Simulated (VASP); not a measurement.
# TaRu (P1) in VASP: single point with PBEsol

Aim: the single point of TaRu with PBEsol.

Everything below comes from runs of VASP 6.6.1. Logs are shortened: lines on timing, memory, paths and dates and some standing lists are left out, and cuts for length are marked.

## Step 1: The cell of the first run

The typed cell holds 2 atoms: a = 3.140 Å, b = 3.140 Å, c = 3.140 Å, α = 90.00°, β = 90.00°, γ = 90.00°.

## Step 2: Single point, PBEsol (atoms moved at random)

Input file INCAR:

```
PREC = Accurate ; ENCUT = 500
EDIFF = 1E-6 ; ISMEAR = 0
SIGMA = 0.15 ; LREAL = F
LASPH = T ; NELM = 120
ALGO = Normal ; ISIF = 2
LWAVE = F ; LCHARG = F
GGA = PS ; NBANDS = 20
GGA_COMPAT = F
```

Input file KPOINTS:

```
Automatic mesh
0
Gamma
  12 12 12
```

Input file POSCAR:

```
TaRu
1.0
    3.1398067985      0.0000000000      0.0000000000
    0.0000000000      3.1398067985      0.0000000000
    0.0000000000      0.0000000000      3.1398067985
Ta Ru
1 1
Direct
    0.4809425802      0.5338791314      0.4554551260
    0.0190574198     -0.0338791314      0.0445448740
```

Potentials or basis: VASP PAW PBE potentials, release 64 (Ta_pv, Ru_pv).

The run is started by

```
$ cat potpaw_PBE.64/Ta_pv/POTCAR potpaw_PBE.64/Ru_pv/POTCAR > POTCAR
$ mpirun -np 1 vasp_std > vasp.out
```

OUTCAR:

```text
PREC = Accurate
   ENCUT = 500
   EDIFF = 1E-6
   ISMEAR = 0
   LREAL = F
   LASPH = T
   NELM = 120
   ISIF = 2
   GGA = PS

 ion  position               nearest neighbor table
   1  0.481  0.534  0.455-   2 2.37   2 2.52   2 2.64   2 2.71   2 2.77   2 2.85   2 2.95   2 3.07

   2  0.019  0.966  0.045-   1 2.37   1 2.52   1 2.64   1 2.71   1 2.77   1 2.85   1 2.95   1 3.07

  LATTYP: Found a simple cubic cell.
 ALAT       =     3.1398067985

  Lattice vectors:

 A1 = (   3.1398067985,   0.0000000000,   0.0000000000)
 A2 = (   0.0000000000,   3.1398067985,   0.0000000000)
 A3 = (   0.0000000000,   0.0000000000,   3.1398067985)

Analysis of symmetry for initial positions (statically):
=====================================================================
 Subroutine PRICEL returns:
 Original cell was already a primitive cell.

 Routine SETGRP: Setting up the symmetry group for a
 simple cubic supercell.

 Subroutine GETGRP returns: Found  1 space group operations
 (whereof  1 operations were pure point group operations)
 out of a pool of 48 trial point group operations.

The static configuration has the point symmetry C_1 .

Analysis of symmetry for dynamics (positions and initial velocities):
=====================================================================
 Subroutine PRICEL returns:
 Original cell was already a primitive cell.

 Routine SETGRP: Setting up the symmetry group for a
 simple cubic supercell.

 Subroutine GETGRP returns: Found  1 space group operations
 (whereof  1 operations were pure point group operations)
 out of a pool of 48 trial point group operations.

The dynamic configuration has the point symmetry C_1 .

 Subroutine INISYM returns: Found  1 space group operations
 (whereof  1 operations are pure point group operations),
 and found     1 'primitive' translations

----------------------------------------------------------------------------------------

                                     Primitive cell

  volume of cell :      30.9534

  direct lattice vectors                    reciprocal lattice vectors
     3.139806798  0.000000000  0.000000000     0.318490934  0.000000000  0.000000000
     0.000000000  3.139806798  0.000000000     0.000000000  0.318490934  0.000000000
     0.000000000  0.000000000  3.139806798     0.000000000  0.000000000  0.318490934

  length of vectors
     3.139806798  3.139806798  3.139806798     0.318490934  0.318490934  0.318490934

  position of ions in fractional coordinates (direct lattice)
     0.480942580  0.533879131  0.455455126
     0.019057420  0.966120869  0.044544874

  ion indices of the primitive-cell ions
   primitive index   ion index
                 1           1
                 2           2

----------------------------------------------------------------------------------------

 KPOINTS: Automatic mesh

Automatic generation of k-mesh.
 Grid dimensions read from file:
 generate k-points for:   12   12   12

 Generating k-lattice:

  Cartesian coordinates                     Fractional coordinates (reciprocal lattice)
     0.026540911  0.000000000  0.000000000     0.083333333  0.000000000  0.000000000
     0.000000000  0.026540911  0.000000000     0.000000000  0.083333333  0.000000000
     0.000000000  0.000000000  0.026540911     0.000000000  0.000000000  0.083333333

  Length of vectors
     0.026540911  0.026540911  0.026540911

  Shift w.r.t. Gamma in fractional coordinates (k-lattice)
     0.000000000  0.000000000  0.000000000

 Subroutine IBZKPT returns following result:
 ===========================================

 Found    868 irreducible k-points:

 Following reciprocal coordinates:
            Coordinates               Weight
  0.000000  0.000000  0.000000      1.000000
  0.083333  0.000000  0.000000      2.000000
  0.000000  0.083333  0.000000      2.000000
  0.000000  0.000000  0.083333      2.000000
  0.166667  0.000000  0.000000      2.000000
  0.000000  0.166667  0.000000      2.000000
[... 16 lines left out ...]
 -0.083333  0.083333  0.000000      2.000000
 -0.083333  0.000000  0.083333      2.000000
 [... further k-points ...]
   k-points           NKPTS =    868   k-points in BZ     NKDIM =    868   number of bands    NBANDS=     20
   number of dos      NEDOS =    301   number of ions     NIONS =      2
   total plane-waves  NPLWV =  13824
   dimension x,y,z NGX =    24 NGY =   24 NGZ =   24
   dimension x,y,z NGXF=    48 NGYF=   48 NGZF=   48
   ions per type =               1   1
   NGX,Y,Z   is equivalent  to a cutoff of  12.71, 12.71, 12.71 a.u.
   NGXF,Y,Z  is equivalent  to a cutoff of  25.41, 25.41, 25.41 a.u.
 SYSTEM =  unknown system
   PREC   = accura    normal or accurate (medium, high low for compatibility)
   ISTART =      0    job   : 0-new  1-cont  2-samecut
   ICHARG =      2    charge: 1-file 2-atom 10-const
   ISPIN  =      1    spin polarized calculation?
   LNONCOLLINEAR =      F non collinear calculations
   LSORBIT =      F    spin-orbit coupling
   LASPH  =      T    aspherical Exc in radial PAW
   ENCUT  =  500.0 eV  36.75 Ry    6.06 a.u.   5.72  5.72  5.72*2*pi/ulx,y,z
   NELM   =    120;   NELMIN=  2; NELMDL= -5     # of ELM steps
   EDIFF  = 0.1E-05   stopping-criterion for ELM
   LREAL  =      F    real-space projection
[... 7 lines left out ...]
   TEBEG  =    0.0;   TEEND  =   0.0 temperature during run
   PSTRESS=    0.0 pullay stress
   NELECT =      25.0000    total number of electrons
   NUPDOWN=      -1.0000    fix difference up-down
   EMIN   =  10.00;   EMAX   =-10.00  energy-range for DOS
   EFERMI =   0.00;   METHOD = LEGACY
   ISMEAR =     0;   SIGMA  =   0.15  broadening in eV -4-tet -1-fermi 0-gaus
   EFERMI_NEDOS =   21; number of points for ismear=-14 and -15
   IALGO  =     38    algorithm
   IMIX   =      4    mixing-type and parameters
     AMIX     =   0.40;   BMIX     =  1.00
     AMIX_MAG =   1.60;   BMIX_MAG =  1.00
  volume/ion in A,a.u.               =      15.48       104.44
  Fermi-wavevector in a.u.,A,eV,Ry     =   1.524586  2.881050 31.624869  2.324362
  Thomas-Fermi vector in A             =   2.632873
   LORBIT       =      0    0 simple, 1 ext, 2 COOP (PROOUT), +10 PAW based schemes
   GGA     = PS    functional components
   LHFCALC =     F    Hartree Fock is set to
   AEXX    =    0.0000 exact exchange contribution
   IVDW    =     0    specifies the selected vdW correction
   LEPSILON=     F    determine dielectric tensor
   LRPA    =     F    only Hartree local field effects (RPA)
 non-spin polarized calculation
 Gauss-broadening in eV      SIGMA  =   0.15
  energy-cutoff  :      500.00
  volume of cell :       30.95
 maximum number of plane-waves:       840
   NGX = 11   NGY = 11   NGZ = 11

 number of electron      24.9999999 magnetization

 Free energy of the ion-electron system (eV)
  ---------------------------------------------------
  ext. energy  EPLUGINS =         0.00000000
  ---------------------------------------------------
  free energy    TOTEN  =       -22.78227199 eV

  energy without entropy =      -22.75393375  energy(sigma->0) =      -22.76810287

 E-fermi :   9.5411     XC(G=0): -13.4606

 val. band max:        9.5411134581   @ k =   0.5000  -0.0833   0.0833
 cond. band min:       9.5428960909   @ k =   0.3333   0.2500   0.0833
 fundamental gap:      0.0017826329
 Fermi energy:         9.5411190265

 k-point     1 :       0.0000    0.0000    0.0000
  band No.  band energies     occupation
      1     -33.6413      2.00000
      2     -33.5300      2.00000
      3     -33.4718      2.00000
      4     -25.0484      2.00000
      5     -25.0417      2.00000
      6     -25.0366      2.00000
[... 12 lines left out ...]
     19      18.7185      0.00000
     20      19.1768      0.00000

 k-point     2 :       0.0833    0.0000    0.0000
  band No.  band energies     occupation
      1     -33.6434      2.00000
      2     -33.5340      2.00000
      3     -33.4707      2.00000
      4     -25.0630      2.00000
      5     -25.0478      2.00000
      6     -25.0413      2.00000
[... 12 lines left out ...]
     19      19.1876      0.00000
     20      19.5500      0.00000

 k-point     3 :       0.0000    0.0833    0.0000
  band No.  band energies     occupation
      1     -33.6429      2.00000
      2     -33.5312      2.00000
      3     -33.4739      2.00000
      4     -25.0681      2.00000
      5     -25.0471      2.00000
      6     -25.0372      2.00000
[... 12 lines left out ...]
     19      18.9121      0.00000
     20      19.4903      0.00000

 k-point     4 :       0.0000    0.0000    0.0833
  band No.  band energies     occupation
      1     -33.6423      2.00000
      2     -33.5296      2.00000
      3     -33.4761      2.00000
      4     -25.0742      2.00000
      5     -25.0414      2.00000
      6     -25.0366      2.00000
[... 12 lines left out ...]
     19      18.8748      0.00000
     20      19.1846      0.00000

 k-point     5 :       0.1667    0.0000    0.0000
  band No.  band energies     occupation
      1     -33.6510      2.00000
      2     -33.5434      2.00000
      3     -33.4677      2.00000
      4     -25.1332      2.00000
      5     -25.0475      2.00000
      6     -25.0400      2.00000
[... 12 lines left out ...]
     19      19.9236      0.00000
     20      19.9923      0.00000

 k-point     6 :       0.0000    0.1667    0.0000
  band No.  band energies     occupation
      1     -33.6487      2.00000
      2     -33.5348      2.00000
      3     -33.4778      2.00000
      4     -25.1386      2.00000
      5     -25.0447      2.00000
      6     -25.0386      2.00000
[... 12 lines left out ...]
     19      19.9918      0.00000
     20      20.0482      0.00000

 k-point     7 :       0.0000    0.0000    0.1667
  band No.  band energies     occupation
      1     -33.6463      2.00000
      2     -33.5291      2.00000
      3     -33.4859      2.00000
      4     -25.1445      2.00000
      5     -25.0406      2.00000
      6     -25.0364      2.00000
[... 12 lines left out ...]
     19      19.9921      0.00000
     20      20.0190      0.00000
[... 277 lines left out ...]
 k-point    20 :       0.0833    0.0833    0.0000
  band No.  band energies     occupation
      1     -33.6472      2.00000
      2     -33.5332      2.00000
      3     -33.4732      2.00000
      4     -25.0721      2.00000
      5     -25.0581      2.00000
      6     -25.0461      2.00000
[... 12 lines left out ...]
     19      18.6752      0.00000
     20      19.8207      0.00000

 k-point    21 :       0.0000    0.0833    0.0833
  band No.  band energies     occupation
      1     -33.6455      2.00000
      2     -33.5312      2.00000
      3     -33.4769      2.00000
      4     -25.0746      2.00000
      5     -25.0644      2.00000
      6     -25.0371      2.00000
[... 12 lines left out ...]
     19      18.8472      0.00000
     20      19.3155      0.00000

 k-point    22 :       0.0833    0.0000    0.0833
  band No.  band energies     occupation
      1     -33.6428      2.00000
      2     -33.5352      2.00000
      3     -33.4752      2.00000
      4     -25.0767      2.00000
      5     -25.0595      2.00000
      6     -25.0409      2.00000
[... 12 lines left out ...]
     19      18.9275      0.00000
     20      19.6943      0.00000

 k-point    23 :      -0.0833    0.0833    0.0000
  band No.  band energies     occupation
      1     -33.6429      2.00000
      2     -33.5379      2.00000
      3     -33.4726      2.00000
      4     -25.0738      2.00000
      5     -25.0572      2.00000
      6     -25.0461      2.00000
[... 12 lines left out ...]
     19      18.6937      0.00000
     20      19.8984      0.00000

 k-point    24 :      -0.0833    0.0000    0.0833
  band No.  band energies     occupation
      1     -33.6462      2.00000
      2     -33.5327      2.00000
      3     -33.4748      2.00000
      4     -25.0755      2.00000
      5     -25.0598      2.00000
      6     -25.0408      2.00000
[... 12 lines left out ...]
     19      18.8539      0.00000
     20      19.5969      0.00000

 [... further k-points ...]

------------------------ aborting loop because EDIFF is reached ----------------------------------------

  FORCE on cell =-STRESS in cart. coord.  units (eV):
  Direction    XX          YY          ZZ          XY          YZ          ZX
  --------------------------------------------------------------------------------------
  -------------------------------------------------------------------------------------
  Total        3.0085841      2.4611687      1.7263665     -0.6431218     -1.2192938      0.7630270
  in kB      155.7270161    127.3923014     89.3582824    -33.2885637    -63.1117403     39.4949653
  external PRESSURE =     124.1592000 kB  Pullay stress =       0.0000000 kB

 VOLUME and BASIS-vectors are now :
 -----------------------------------------------------------------------------
  energy-cutoff  :      500.00
  volume of cell :       30.95
      direct lattice vectors                 reciprocal lattice vectors
     3.139806798  0.000000000  0.000000000     0.318490934  0.000000000  0.000000000
     0.000000000  3.139806798  0.000000000     0.000000000  0.318490934  0.000000000
     0.000000000  0.000000000  3.139806798     0.000000000  0.000000000  0.318490934

 POSITION                                       TOTAL-FORCE (eV/Angst)
 -----------------------------------------------------------------------------------
      1.51007      1.67628      1.43004         1.053576     -1.833933      2.209122
      0.05984      3.03343      0.13986        -1.053576      1.833933     -2.209122
 -----------------------------------------------------------------------------------
    total drift:                               -0.000305      0.000504     -0.000133

  FREE ENERGIE OF THE ION-ELECTRON SYSTEM (eV)
  ---------------------------------------------------
  free  energy   TOTEN  =       -22.7822719853 eV

  energy  without entropy=      -22.7539337534  energy(sigma->0) =      -22.76810287
```

Run time: 6.1 min. Hardware: 1 thread of Oxide Virtual Turin-like, shared host; peak memory 0.55 GiB.

What came out:

```
Free energy            : -22.7823 eV
Pressure               : 12.4 GPa
Largest force          : 3.058 eV/Å
Band gap on the k mesh : zero (an odd number of electrons rules out a gap without spin polarisation)
```

Forces in eV/Å, atoms in the order of the input:
```
Ta   1.054 -1.834  2.209
Ru  -1.054  1.834 -2.209
```

Levels at points of the mesh, in eV from the Fermi level:
| k point | band 9 | band 10 | band 11 | band 12 | band 13 | band 14 | band 15 | band 16 |
| --- | --- | --- | --- | --- | --- | --- | --- | --- |
| (0.00, 0.00, 0.00) | -5.89 | -2.83 | -2.08 | -2.07 | 0.44 | 1.15 | 3.67 | 3.78 |
| (0.50, 0.00, 0.00) | -4.63 | -3.86 | -2.66 | -2.10 | -0.28 | 0.75 | 1.18 | 1.40 |
| (0.00, 0.50, 0.00) | -4.57 | -3.43 | -2.69 | -2.12 | -0.52 | 0.67 | 1.02 | 1.12 |
| (0.00, 0.00, 0.50) | -4.52 | -3.05 | -2.63 | -2.09 | -0.77 | 0.59 | 0.76 | 0.88 |
| (0.50, 0.50, 0.00) | -3.90 | -3.80 | -0.46 | -0.29 | 0.53 | 1.01 | 2.24 | 3.75 |
| (0.00, 0.50, 0.50) | -4.23 | -4.08 | -0.45 | -0.32 | 0.67 | 1.03 | 3.11 | 4.48 |
| (0.50, 0.00, 0.50) | -4.06 | -3.95 | -0.53 | -0.23 | 0.43 | 1.24 | 2.61 | 4.17 |
| (0.50, 0.50, 0.50) | -3.77 | -2.85 | -2.60 | -2.35 | -0.28 | -0.24 | 4.62 | 4.63 |

Caveat: the cell differs from its parent crystal (atoms moved at random); the stress differs along the axes, from 9 to 16 GPa; the PAW data sets were made with another functional, which shifts forces and pressure a little; spin-orbit coupling is left out, which moves the levels of the heavy elements.
